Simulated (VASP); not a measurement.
Here is a VASP 6.6.1 calculation.

File INCAR:

```
PREC     = Accurate       # precision mode
ENCUT    = 520            # plane-wave cutoff, eV
EDIFF    = 1E-6           # SCF threshold, eV
ISMEAR   = 0              # smearing method
SIGMA    = 0.15           # smearing width, eV
LREAL    = F              # projectors in reciprocal space
LASPH    = T              # aspherical terms in the spheres
NELM     = 60             # most SCF steps
ALGO     = Fast           # electronic algorithm
ISIF     = 2              # what is computed and relaxed
LWAVE    = F              # write WAVECAR
LCHARG   = F              # write CHGCAR
GGA      = PS             # functional
NBANDS   = 18             # bands
```

KPOINTS

```
Automatic mesh
0
Gamma
  14 14 14
```

Contents of POSCAR:

```
YHg
1.0
    3.6820000000      0.0000000000      0.0000000000
    0.0000000000      3.6820000000      0.0000000000
    0.0000000000      0.0000000000      3.6820000000
Y Hg
1 1
Direct
    0.5000000000      0.5000000000      0.5000000000
    0.0135795763      0.0000000000      0.0000000000
```

Potentials or basis: VASP PAW PBE potentials, release 64 (Y_sv, Hg).

Launch:

```bash
$ cat potpaw_PBE.64/Y_sv/POTCAR potpaw_PBE.64/Hg/POTCAR > POTCAR
$ mpirun -np 1 vasp_std > vasp.out
```

Question: Estimate the pressure.

Answer: -0.9 GPa.

Question: Estimate the largest force.

Answer: 0.108 eV/Å.

Forces in eV/Å, atoms in the order of the input:
```
Y    0.108  0.000  0.000
Hg  -0.108  0.000  0.000
```

Caveat: the cell differs from its parent crystal (all Hg atoms moved -0.050 Å, as atom 2 towards its neighbour atom 2 (Hg) at 3.682 Å); the PAW data sets were made with another functional, which shifts forces and pressure a little.

The PBEsol single point behind this (2 atoms in its input) took 6.2 min of wall time on one MPI rank of virtual AMD Turin. The host was shared with other jobs, which can slow a run.
